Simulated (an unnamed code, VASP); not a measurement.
# Si3N4 in two plane-wave programs

Wanted: the spread between two codes on one cell, functional and k mesh. The cell is taken from a series of runs on this material, whose earlier steps may have relaxed, scaled, displaced or heated it; both programs get it as it stands.

Method: plane waves, with VASP 6.6.1 beside it; PBE0, in the unnamed code.

## Step 1: The starting structure

It takes space group I-43d (No. 220, cubic). The conventional cell has a = 6.475 Å, b = 6.475 Å, c = 6.475 Å, α = 90.00°, β = 90.00°, γ = 90.00°. Nearest to Si lie 4 N at 1.75 Å. Nearest to N lie 3 Si at 1.75 Å. Farther neighbours and most contacts between anions are not listed.

Coordinates:

```xyz
14
Lattice="-3.2374 3.2374 3.2374 3.2374 -3.2374 3.2374 3.2374 3.2374 -3.2374" Properties=species:S:1:pos:R:3 pbc="T T T"
Si    2.4280    3.2374   -1.6187
Si   -1.6187    2.4280    3.2374
Si    0.8093    3.2374    1.6187
Si    1.6187    0.8093    3.2373
Si    3.2374   -1.6187    2.4280
Si    3.2374    1.6187    0.8093
N     1.8220    1.8220    1.8220
N     0.2033   -0.2033    3.0340
N     1.4154    4.6527   -1.4154
N     3.0340    0.2033   -0.2033
N    -1.4154    1.4154    4.6527
N     0.2033    0.2033    0.2033
N     4.6527   -1.4154    1.4154
N    -0.2033    3.0340    0.2033
```

## Step 2: VASP: single point, PBE0

A single point takes one fixed geometry, so differences don't come from the geometry; what else differs is listed under the comparison.

Lines of VASP's logs that name or quote its potential files are left out.

The run reads the wave functions of an earlier VASP run, which isn't shown here.

Input file INCAR:

```
SYSTEM = Si3N4
PREC = Accurate
ENCUT = 520
EDIFF = 1E-06
NELM = 100
ISMEAR = 0
SIGMA = 0.01
LREAL = .FALSE.
ALGO = Normal
LHFCALC = .TRUE.
AEXX = 0.25
GGA = PE
LASPH = .TRUE.
NBANDS = 46
PRECFOCK = Fast
LORBIT = 11
LWAVE = .FALSE.
LCHARG = .FALSE.
ISIF = 2
```

Input file POSCAR:

```
Si3N4
1.0
   -3.2373500000      3.2373500000      3.2373500000
    3.2373500000     -3.2373500000      3.2373500000
    3.2373500000      3.2373500000     -3.2373500000
Si N
6 8
Direct
    0.2500000000      0.1250000000      0.8750000000
    0.8750000000      0.2500000000      0.1250000000
    0.7500000000      0.3750000000      0.6250000000
    0.6250000000      0.7500000000      0.3750000000
    0.1250000000      0.8750000000      0.2500000000
    0.3750000000      0.6250000000      0.7500000000
    0.5628000000      0.5628000000      0.5628000000
    0.4372000000      0.5000000000      0.0000000000
    0.5000000000      0.0000000000      0.9372000000
    0.0000000000      0.4372000000      0.5000000000
    0.9372000000      0.5000000000      0.0000000000
    0.0628000000      0.0628000000      0.0628000000
    0.0000000000      0.9372000000      0.5000000000
    0.5000000000      0.0000000000      0.4372000000
```

Input file KPOINTS:

```
Automatic mesh
0
Gamma
4 4 4
0 0 0
```

PAW data sets: Si and N (PBE family, release 64).

Command:

```console
$ export OMP_NUM_THREADS=3
$ mpirun -np 1 vasp_std
```

Numbers of over 12 decimals in the logs are rounded to 6 here.

Output:

```text
[banner, memory and clock lines left out]
running    1 mpi-ranks, on    1 nodes
 distrk:  each k-point on    1 cores,    1 groups
 distr:  one band on    1 cores,    1 groups
 Offloading initialized ...    1 GPUs detected
 POSCAR found type information on POSCAR SiN
 POSCAR found :  2 types and      14 ions
 LDA part: xc-table for (Slater+PW92), standard interpolation
 found WAVECAR, reading the header
 POSCAR, INCAR and KPOINTS ok, starting setup
 FFT: planning ... GRIDC
 FFT: planning ... GRID_SOFT
 FFT: planning ... GRID
 reading WAVECAR
 the WAVECAR file was read successfully
 initial charge from wavefunction
 entering main loop
       N       E                     dE             d eps       ncg     rms          rms(c)
DAV:   1    -0.143402102243E+03   -0.14340E+03   -0.20638E+00   756   0.751E+00    0.688E+00
DAV:   2    -0.143427971371E+03   -0.25869E-01   -0.78923E-02   890   0.135E+00    0.515E+00
DAV:   3    -0.143423114857E+03    0.48565E-02   -0.32768E-03   890   0.259E-01    0.303E+00
DAV:   4    -0.143421495658E+03    0.16192E-02   -0.16658E-03   854   0.151E-01    0.173E+00
DAV:   5    -0.143421084797E+03    0.41086E-03   -0.36107E-04   872   0.734E-02    0.980E-01
DAV:   6    -0.143420941753E+03    0.14304E-03   -0.69793E-05   886   0.403E-02    0.556E-01
DAV:   7    -0.143420895894E+03    0.45859E-04   -0.25815E-05   852   0.266E-02    0.316E-01
DAV:   8    -0.143420882282E+03    0.13612E-04   -0.73250E-06   866   0.146E-02    0.179E-01
DAV:   9    -0.143420878237E+03    0.40457E-05   -0.19034E-06   562   0.769E-03    0.104E-01
DAV:  10    -0.143420877213E+03    0.10231E-05   -0.99923E-07   458   0.552E-03    0.580E-02
DAV:  11    -0.143420877098E+03    0.11514E-06   -0.27044E-07   458   0.274E-03
   1 F= -.14342088E+03 E0= -.14342088E+03  d E =-.271596E-18
```

From OUTCAR (step 2):

```text
ion  position               nearest neighbor table
   1  0.250  0.125  0.875-  12 1.75   9 1.75   8 1.75  13 1.75   4 3.03   6 3.03   2 3.03   5 3.03
                             6 3.03   4 3.03   2 3.03   5 3.03
   2  0.875  0.250  0.125-  10 1.75  11 1.75  12 1.75   9 1.75   5 3.03   6 3.03   1 3.03   6 3.03
                             3 3.03   1 3.03   3 3.03   5 3.03
   3  0.750  0.375  0.625-   7 1.75  10 1.75  11 1.75  14 1.75   6 3.03   5 3.03   4 3.03   5 3.03
                             2 3.03   2 3.03   4 3.03   6 3.03
   4  0.625  0.750  0.375-   7 1.75   8 1.75  13 1.75  14 1.75   3 3.03   5 3.03   1 3.03   6 3.03
                             1 3.03   5 3.03   6 3.03   3 3.03
   5  0.125  0.875  0.250-  11 1.75  12 1.75  13 1.75  14 1.75   1 3.03   4 3.03   3 3.03   2 3.03
                             3 3.03   4 3.03   1 3.03   2 3.03
   6  0.375  0.625  0.750-  10 1.75   8 1.75   9 1.75   7 1.75   4 3.03   1 3.03   2 3.03   1 3.03
                             3 3.03   2 3.03   4 3.03   3 3.03
   7  0.563  0.563  0.563-   4 1.75   3 1.75   6 1.75
   8  0.437  0.500  0.000-   1 1.75   4 1.75   6 1.75
   9  0.500  0.000  0.937-   1 1.75   6 1.75   2 1.75
  10  0.000  0.437  0.500-   6 1.75   3 1.75   2 1.75
  11  0.937  0.500  0.000-   5 1.75   3 1.75   2 1.75
  12  0.063  0.063  0.063-   1 1.75   2 1.75   5 1.75
  13  0.000  0.937  0.500-   1 1.75   4 1.75   5 1.75
  14  0.500  0.000  0.437-   4 1.75   5 1.75   3 1.75

  LATTYP: Found a body centered cubic cell.
 ALAT       =     6.4747000000

 Subroutine GETGRP returns: Found 24 space group operations
 (whereof  3 operations were pure point group operations)

The static configuration has the point symmetry C_3 .
 The point group associated with its full space group is T_d .

 Found      8 irreducible k-points:

   k-points           NKPTS =      8   k-points in BZ     NKDIM =     64   number of bands    NBANDS=     46

   dimension x,y,z NGX =    42 NGY =   42 NGZ =   42
   dimension x,y,z NGXF=    84 NGYF=   84 NGZF=   84

   ENCUT  =  520.0 eV  38.22 Ry    6.18 a.u.  10.43 10.43 10.43*2*pi/ulx,y,z

   NELECT =      64.0000    total number of electrons

 k-points in reciprocal lattice and weights: Automatic mesh
   0.00000000  0.00000000  0.00000000       0.016
   0.25000000  0.00000000  0.00000000       0.188
   0.50000000  0.00000000  0.00000000       0.094
   0.25000000  0.25000000  0.00000000       0.375
   0.25000000  0.25000000  0.25000000       0.031
  -0.25000000  0.25000000  0.25000000       0.094
   0.50000000  0.50000000  0.25000000       0.188
   0.50000000  0.50000000  0.50000000       0.016

  exchange ACFDT corr.  =         0.00000000  see jH, gK, PRB 81, 115126

 average (electrostatic) potential at core
       1 -77.3740       2 -77.3740       3 -77.3740       4 -77.3740       5 -77.3740
       6 -77.3740       7 -54.2473       8 -54.2473       9 -54.2473      10 -54.2473
      11 -54.2473      12 -54.2473      13 -54.2473      14 -54.2473

 E-fermi :   6.4023

 k-point     1 :       0.0000    0.0000    0.0000
  band No.  band energies     occupation
    ...
     28       4.3291      2.00000
     29       6.1995      2.00000
     30       6.1995      2.00000
     31       6.1995      2.00000
     32       6.2697      2.00000
     33      13.1771      0.00000
     34      13.1771      0.00000
     35      13.2756      0.00000
     36      13.2756      0.00000
     37      13.2756      0.00000
    ...

 k-point     2 :       0.2500    0.0000    0.0000
  band No.  band energies     occupation
    ...
     28       4.4622      2.00000
     29       5.4013      2.00000
     30       5.7703      2.00000
     31       6.2687      2.00000
     32       6.2696      2.00000
     33      12.7479      0.00000
     34      12.8894      0.00000
     35      13.7559      0.00000
     36      14.1760      0.00000
     37      14.2652      0.00000
    ...

 k-point     3 :       0.5000    0.0000    0.0000
  band No.  band energies     occupation
    ...
     28       4.2349      2.00000
     29       5.0161      2.00000
     30       5.0161      2.00000
     31       6.3421      2.00000
     32       6.3421      2.00000
     33      13.5400      0.00000
     34      13.5400      0.00000
     35      14.6490      0.00000
     36      14.6490      0.00000
     37      15.0292      0.00000
    ...

  Total       -4.9425402     -4.9425402     -4.9425402     -0.0000000     -0.0000000      0.0000000
  in kB      -58.3487878    -58.3487878    -58.3487878     -0.0000000     -0.0000000      0.0000000
  external PRESSURE =     -58.3487878 kB  Pullay stress =       0.0000000 kB

  energy-cutoff  :      520.00
  volume of cell :      135.72
      direct lattice vectors                 reciprocal lattice vectors
    -3.237350000  3.237350000  3.237350000     0.000000000  0.154447310  0.154447310
     3.237350000 -3.237350000  3.237350000     0.154447310  0.000000000  0.154447310
     3.237350000  3.237350000 -3.237350000     0.154447310  0.154447310  0.000000000

 POSITION                                       TOTAL-FORCE (eV/Angst)
 -----------------------------------------------------------------------------------
      2.42801      3.23735     -1.61868        -0.000000      0.000000     -0.000000
     -1.61868      2.42801      3.23735        -0.000000      0.000000     -0.000000
      0.80934      3.23735      1.61868        -0.000000      0.000000     -0.000000
      1.61868      0.80934      3.23735        -0.000000      0.000000     -0.000000
      3.23735     -1.61868      2.42801        -0.000000      0.000000     -0.000000
      3.23735      1.61868      0.80934        -0.000000      0.000000     -0.000000
      1.82198      1.82198      1.82198         0.019096      0.019096      0.019096
      0.20331     -0.20331      3.03404         0.019096     -0.019096     -0.019096
      1.41537      4.65272     -1.41537        -0.019096     -0.019096      0.019096
      3.03404      0.20331     -0.20331        -0.019096      0.019096     -0.019096
     -1.41537      1.41537      4.65272         0.019096     -0.019096     -0.019096
      0.20331      0.20331      0.20331         0.019096      0.019096      0.019096
      4.65272     -1.41537      1.41537        -0.019096      0.019096     -0.019096
     -0.20331      3.03404      0.20331        -0.019096     -0.019096      0.019096
 -----------------------------------------------------------------------------------
    total drift:                                0.000002      0.000000      0.000003

  FREE ENERGIE OF THE ION-ELECTRON SYSTEM (eV)
  ---------------------------------------------------
  free  energy   TOTEN  =      -143.4208770983 eV

  energy  without entropy=     -143.4208770983  energy(sigma->0) =     -143.42087710

 total charge
# of ion       s       p       d       tot
------------------------------------------
    1        0.680   0.963   0.000   1.643
    2        0.680   0.963   0.000   1.643
    3        0.680   0.963   0.000   1.643
    4        0.680   0.963   0.000   1.643
    5        0.680   0.963   0.000   1.643
    6        0.680   0.963   0.000   1.643
    7        1.219   2.727   0.000   3.946
    8        1.219   2.727   0.000   3.946
    9        1.219   2.727   0.000   3.946
   10        1.219   2.727   0.000   3.946
   11        1.219   2.727   0.000   3.946
   12        1.219   2.727   0.000   3.946
   13        1.219   2.727   0.000   3.946
   14        1.219   2.727   0.000   3.946
--------------------------------------------------
tot         13.835  27.590   0.000  41.424

[... 3 further parts left out ...]
```

The run ends at a pressure of -5.83 GPa, with forces up to 0.033 eV/Å.

(Part 1 of 2 ends here.)

[Lines on the potential files, build, host, timing and source positions are cut from VASP's logs without a mark.]

[Logs are printed without paths, hosts, clocks, repeated set-up lines and the standing remarks that a program may print on its own settings, such as how far it seeks lower states.]

[Hosts, paths, dates, database ids (printed as entryN), source tags and the programs' standing remarks are cut or masked in the printed files.]

[VASP runs that did not converge can be left out without a line of their own.]
